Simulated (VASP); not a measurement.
# Te2Au (C2/m) in VASP: single point with r2SCAN

Aim: the single point of Te2Au with r2SCAN.

All numbers are computed with VASP 6.6.1; they aren't measurements. Logs are shortened: lines on timing, memory, paths and dates and some standing lists are left out, and cuts for length are marked.

## Step 1: The cell of the first run

The structure is monoclinic, space group C2/m (No. 12). The conventional cell has a = 7.195 Å, b = 4.415 Å, c = 5.070 Å, α = 90.00°, β = 90.04°, γ = 90.00°. Te (site symmetry m) has 3 Au at 2.67 to 2.98 Å and 3 Te at 3.20 to 3.47 Å within 3.5 Å. Au (site symmetry 2/m) has 6 Te at 2.67 to 2.98 Å within 3.5 Å.

## Step 2: Single point, r2SCAN

POSCAR

```
Te2Au
1.0
    3.5973500000     -2.2073000000      0.0000000000
    3.5973500000      2.2073000000      0.0000000000
   -0.0033627501      0.0000000000      5.0702988849
Te Au
2 1
Direct
    0.6893500000      0.6893500000      0.2883300000
    0.3106500000      0.3106500000      0.7116700000
    0.0000000000      0.0000000000      0.0000000000
```

INCAR.step1

```
SYSTEM = Te2Au
ALGO = Normal
EDIFF = 1E-5
ENCUT = 550
GGA = PE
GGA_COMPAT = .False.
ISMEAR = 0
LASPH = .True.
LCHARG = .False.
LREAL = .False.
LWAVE = .True.
NBANDS = 18
NELM = 120
PREC = Accurate
SIGMA = 0.1
```

INCAR.step2

```
SYSTEM = Te2Au
ALGO = Normal
EDIFF = 1E-6
ENCUT = 550
GGA_COMPAT = .False.
ISIF = 2
ISMEAR = 0
ISTART = 1
LASPH = .True.
LCHARG = .False.
LMIXTAU = .True.
LREAL = .False.
LWAVE = .False.
METAGGA = R2SCAN
NBANDS = 18
NELM = 120
PREC = Accurate
SIGMA = 0.1
```

KPOINTS

```
k-points
0
Gamma
  6 6 4
  0 0 0
```

Potentials or basis: VASP PAW PBE potentials, release 64 (Te, Au).

Command:

```console
$ cat potpaw_PBE.64/Te/POTCAR potpaw_PBE.64/Au/POTCAR > POTCAR
$ cp INCAR.step1 INCAR
$ mpirun -np 1 vasp_std > vasp.out
$ cp INCAR.step2 INCAR
$ mpirun -np 1 vasp_std > vasp.out
```

OUTCAR:

```text
SYSTEM = Te2Au
   EDIFF = 1E-6
   ENCUT = 550
   ISIF = 2
   ISMEAR = 0
   ISTART = 1
   LASPH = .True.
   LREAL = .False.
   METAGGA = R2SCAN
   NELM = 120
   PREC = Accurate

 ion  position               nearest neighbor table
   1  0.689  0.689  0.288-   3 2.67   3 2.98   3 2.98   2 3.20   2 3.20   2 3.47
   2  0.311  0.311  0.712-   3 2.67   3 2.98   3 2.98   1 3.20   1 3.20   1 3.47
   3  0.000  0.000  0.000-   1 2.67   2 2.67   1 2.98   1 2.98   2 2.98   2 2.98

  LATTYP: Found a base centered monoclinic cell.
 ALAT       =     7.1947000000
 B/A-ratio  =     0.6135905597
 C/A-ratio  =     0.7047270908
 COS(beta)  =    -0.0006632251

  Lattice vectors:

 A1 = (   3.5973500000,  -2.2073000000,   0.0000000000)
 A2 = (   3.5973500000,   2.2073000000,   0.0000000000)
 A3 = (  -0.0033627501,   0.0000000000,   5.0702988849)

Analysis of symmetry for initial positions (statically):
=====================================================================
 Subroutine PRICEL returns:
 Original cell was already a primitive cell.

 Routine SETGRP: Setting up the symmetry group for a
 base centered monoclinic supercell.

 Subroutine GETGRP returns: Found  4 space group operations
 (whereof  4 operations were pure point group operations)
 out of a pool of  4 trial point group operations.

The static configuration has the point symmetry C_2h.

Analysis of symmetry for dynamics (positions and initial velocities):
=====================================================================
 Subroutine PRICEL returns:
 Original cell was already a primitive cell.

 Routine SETGRP: Setting up the symmetry group for a
 base centered monoclinic supercell.

 Subroutine GETGRP returns: Found  4 space group operations
 (whereof  4 operations were pure point group operations)
 out of a pool of  4 trial point group operations.

The dynamic configuration has the point symmetry C_2h.

 Subroutine INISYM returns: Found  4 space group operations
 (whereof  4 operations are pure point group operations),
 and found     1 'primitive' translations

----------------------------------------------------------------------------------------

                                     Primitive cell

  volume of cell :      80.5207

  direct lattice vectors                    reciprocal lattice vectors
     3.597350000 -2.207300000  0.000000000     0.138991202 -0.226521089  0.000092182
     3.597350000  2.207300000  0.000000000     0.138991202  0.226521089  0.000092182
    -0.003362750  0.000000000  5.070298885     0.000000000  0.000000000  0.197227032

  length of vectors
     4.220556872  4.220556872  5.070300000     0.265763742  0.265763742  0.197227032

  position of ions in fractional coordinates (direct lattice)
     0.689350000  0.689350000  0.288330000
     0.310650000  0.310650000  0.711670000
     0.000000000  0.000000000  0.000000000

  ion indices of the primitive-cell ions
   primitive index   ion index
                 1           1
                 2           2
                 3           3

----------------------------------------------------------------------------------------

 KPOINTS: k-points

Automatic generation of k-mesh.
 Grid dimensions read from file:
 generate k-points for:    6    6    4

 Generating k-lattice:

  Cartesian coordinates                     Fractional coordinates (reciprocal lattice)
     0.023165200 -0.037753515  0.000015364     0.166666667  0.000000000  0.000000000
     0.023165200  0.037753515  0.000015364     0.000000000  0.166666667  0.000000000
     0.000000000  0.000000000  0.049306758     0.000000000  0.000000000  0.250000000

  Length of vectors
     0.044293957  0.044293957  0.049306758

  Shift w.r.t. Gamma in fractional coordinates (k-lattice)
     0.000000000  0.000000000  0.000000000

 Subroutine IBZKPT returns following result:
 ===========================================

 Found     47 irreducible k-points:

 Following reciprocal coordinates:
            Coordinates               Weight
  0.000000  0.000000  0.000000      1.000000
  0.166667  0.000000  0.000000      4.000000
  0.333333  0.000000  0.000000      4.000000
  0.500000 -0.000000  0.000000      2.000000
  0.166667  0.166667  0.000000      2.000000
  0.333333  0.166667  0.000000      4.000000
[... 16 lines left out ...]
 -0.333333  0.166667  0.250000      4.000000
 -0.166667  0.166667  0.250000      4.000000
 [... further k-points ...]
   k-points           NKPTS =     47   k-points in BZ     NKDIM =     47   number of bands    NBANDS=     18
   number of dos      NEDOS =    301   number of ions     NIONS =      3
   total plane-waves  NPLWV =  40960
   dimension x,y,z NGX =    32 NGY =   32 NGZ =   40
   dimension x,y,z NGXF=    64 NGYF=   64 NGZF=   80
   ions per type =               2   1
   NGX,Y,Z   is equivalent  to a cutoff of  12.60, 12.60, 13.12 a.u.
   NGXF,Y,Z  is equivalent  to a cutoff of  25.21, 25.21, 26.23 a.u.
 SYSTEM =  Te2Au
   PREC   = accura    normal or accurate (medium, high low for compatibility)
   ISTART =      1    job   : 0-new  1-cont  2-samecut
   ICHARG =      0    charge: 1-file 2-atom 10-const
   ISPIN  =      1    spin polarized calculation?
   LNONCOLLINEAR =      F non collinear calculations
   LSORBIT =      F    spin-orbit coupling
   LASPH  =      T    aspherical Exc in radial PAW
   ENCUT  =  550.0 eV  40.42 Ry    6.36 a.u.   8.07  8.07  9.70*2*pi/ulx,y,z
   NELM   =    120;   NELMIN=  2; NELMDL=  0     # of ELM steps
   EDIFF  = 0.1E-05   stopping-criterion for ELM
   LREAL  =      F    real-space projection
   EDIFFG = 0.1E-04   stopping-criterion for IOM
   NSW    =      0    number of steps for IOM
   IBRION =     -1    ionic relax: 0-MD 1-quasi-New 2-CG
   NFREE  =      0    steps in history (QN), initial steepest desc. (CG)
   ISIF   =      2    stress and relaxation
   ISYM   =      2    0-nonsym 1-usesym 2-fastsym
   POTIM  = 0.5000    time-step for ionic-motion
   TEBEG  =    0.0;   TEEND  =   0.0 temperature during run
   PSTRESS=    0.0 pullay stress
   NELECT =      23.0000    total number of electrons
   NUPDOWN=      -1.0000    fix difference up-down
   EMIN   =  10.00;   EMAX   =-10.00  energy-range for DOS
   EFERMI =   0.00;   METHOD = LEGACY
   ISMEAR =     0;   SIGMA  =   0.10  broadening in eV -4-tet -1-fermi 0-gaus
   EFERMI_NEDOS =   21; number of points for ismear=-14 and -15
   IALGO  =     38    algorithm
   IMIX   =      4    mixing-type and parameters
     AMIX     =   0.40;   BMIX     =  1.00
     AMIX_MAG =   1.60;   BMIX_MAG =  1.00
  volume/ion in A,a.u.               =      26.84       181.13
  Fermi-wavevector in a.u.,A,eV,Ry     =   1.078156  2.037419 15.815687  1.162420
  Thomas-Fermi vector in A             =   2.214087
   LORBIT       =      0    0 simple, 1 ext, 2 COOP (PROOUT), +10 PAW based schemes
   METAGGA = R2SCAN    functional components
   LHFCALC =     F    Hartree Fock is set to
   AEXX    =    0.0000 exact exchange contribution
   IVDW    =     0    specifies the selected vdW correction
   LEPSILON=     F    determine dielectric tensor
   LRPA    =     F    only Hartree local field effects (RPA)
 non-spin polarized calculation
 Gauss-broadening in eV      SIGMA  =   0.10
  energy-cutoff  :      550.00
  volume of cell :       80.52
 maximum number of plane-waves:      2384
   NGX = 17   NGY = 17   NGZ = 19

 number of electron      23.0000000 magnetization

 Free energy of the ion-electron system (eV)
  ---------------------------------------------------
  ext. energy  EPLUGINS =         0.00000000
  ---------------------------------------------------
  free energy    TOTEN  =      -101.56095030 eV

  energy without entropy =     -101.54874943  energy(sigma->0) =     -101.55484986

 E-fermi :   7.2192     XC(G=0): -10.7004

 val. band max:        7.1996723361   @ k =   0.0000   0.0000   0.0000
 cond. band min:       7.2331790397   @ k =   0.1667   0.1667   0.5000
 fundamental gap:      0.0335067036
 Fermi energy:         7.2191690312

 k-point     1 :       0.0000    0.0000    0.0000
  band No.  band energies     occupation
      1      -6.7046      2.00000
      2      -3.1626      2.00000
      3       0.6361      2.00000
      4       1.2524      2.00000
      5       1.3293      2.00000
      6       2.5248      2.00000
[... 10 lines left out ...]
     17      14.6266      0.00000
     18      16.3532      0.00000

 k-point     2 :       0.1667    0.0000    0.0000
  band No.  band energies     occupation
      1      -6.4627      2.00000
      2      -3.3965      2.00000
      3       0.8609      2.00000
      4       1.3639      2.00000
      5       1.6196      2.00000
      6       2.4739      2.00000
[... 10 lines left out ...]
     17      14.3084      0.00000
     18      14.8571      0.00000

 k-point     3 :       0.3333    0.0000    0.0000
  band No.  band energies     occupation
      1      -5.7925      2.00000
      2      -4.0022      2.00000
      3       1.3421      2.00000
      4       1.5546      2.00000
      5       1.7135      2.00000
      6       2.4558      2.00000
[... 10 lines left out ...]
     17      13.8197      0.00000
     18      14.4959      0.00000

 k-point     4 :       0.5000   -0.0000    0.0000
  band No.  band energies     occupation
      1      -4.9676      2.00000
      2      -4.7752      2.00000
      3       1.1444      2.00000
      4       1.5155      2.00000
      5       1.8443      2.00000
      6       2.6603      2.00000
[... 375 lines left out ...]
      4       1.4128      2.00000
      5       1.6418      2.00000
      6       2.3554      2.00000
[... 10 lines left out ...]
     17      14.3029      0.00000
     18      15.0949      0.00000

 k-point    23 :      -0.3333    0.1667    0.2500
  band No.  band energies     occupation
      1      -5.0057      2.00000
      2      -4.5859      2.00000
      3       1.1551      2.00000
      4       1.5163      2.00000
      5       1.7150      2.00000
      6       2.1726      2.00000
[... 10 lines left out ...]
     17      15.1838      0.00000
     18      15.3060      0.00000

 k-point    24 :      -0.1667    0.1667    0.2500
  band No.  band energies     occupation
      1      -5.7622      2.00000
      2      -4.1559      2.00000
      3       0.9650      2.00000
      4       1.3084      2.00000
      5       1.9594      2.00000
      6       2.1980      2.00000
[... 10 lines left out ...]
     17      13.8515      0.00000
     18      14.9947      0.00000

 [... further k-points ...]
[... 5 lines left out ...]
  --------------------------------------------------------------------------------------
  -------------------------------------------------------------------------------------
  Total        0.7764898     -0.8494294      0.1752611      0.0000000      0.0000000     -0.5961328
  in kB       15.4503646    -16.9016958      3.4872942      0.0000000      0.0000000    -11.8616740
  external PRESSURE =       0.6786543 kB  Pullay stress =       0.0000000 kB

 VOLUME and BASIS-vectors are now :
 -----------------------------------------------------------------------------
  energy-cutoff  :      550.00
  volume of cell :       80.52
      direct lattice vectors                 reciprocal lattice vectors
     3.597350000 -2.207300000  0.000000000     0.138991202 -0.226521089  0.000092182
     3.597350000  2.207300000  0.000000000     0.138991202  0.226521089  0.000092182
    -0.003362750  0.000000000  5.070298885     0.000000000  0.000000000  0.197227032

 POSITION                                       TOTAL-FORCE (eV/Angst)
 -----------------------------------------------------------------------------------
      4.95870      0.00000      1.46192        -0.128478      0.000000      0.150431
      2.23264      0.00000      3.60838         0.128478      0.000000     -0.150431
      0.00000      0.00000      0.00000         0.000000      0.000000      0.000000
 -----------------------------------------------------------------------------------
    total drift:                               -0.000000      0.000000      0.000000

  FREE ENERGIE OF THE ION-ELECTRON SYSTEM (eV)
  ---------------------------------------------------
  free  energy   TOTEN  =      -101.5609502982 eV

  energy  without entropy=     -101.5487494287  energy(sigma->0) =     -101.55484986
```

It took 2.9 min on 1 thread of Intel Xeon 8481C, shared host; peak memory 0.25 GiB.

What came out:

```yaml
Free_energy: -101.5610 eV
Pressure: 0.1 GPa
Largest_force: 0.198 eV/Å
Band_gap_on_the_k_mesh: zero (an odd number of electrons rules out a gap without spin polarisation)
```

Forces in eV/Å, atoms in the order of the input:
```
Te  -0.128  0.000  0.150
Te   0.128  0.000 -0.150
Au   0.000  0.000  0.000
```

Stress tensor (GPa, compression positive):
```
 1.55  0.00 -1.19
 0.00 -1.69  0.00
-1.19  0.00  0.35
```

Caveat: the PAW data sets were made with another functional, which shifts forces and pressure a little; spin-orbit coupling is left out, which moves the levels of the heavy elements; an odd number of electrons without spin polarisation forces a metal; a magnetic or distorted state may lie lower.

The gap in the log of VASP goes by the Fermi energy; the results here count the filled bands.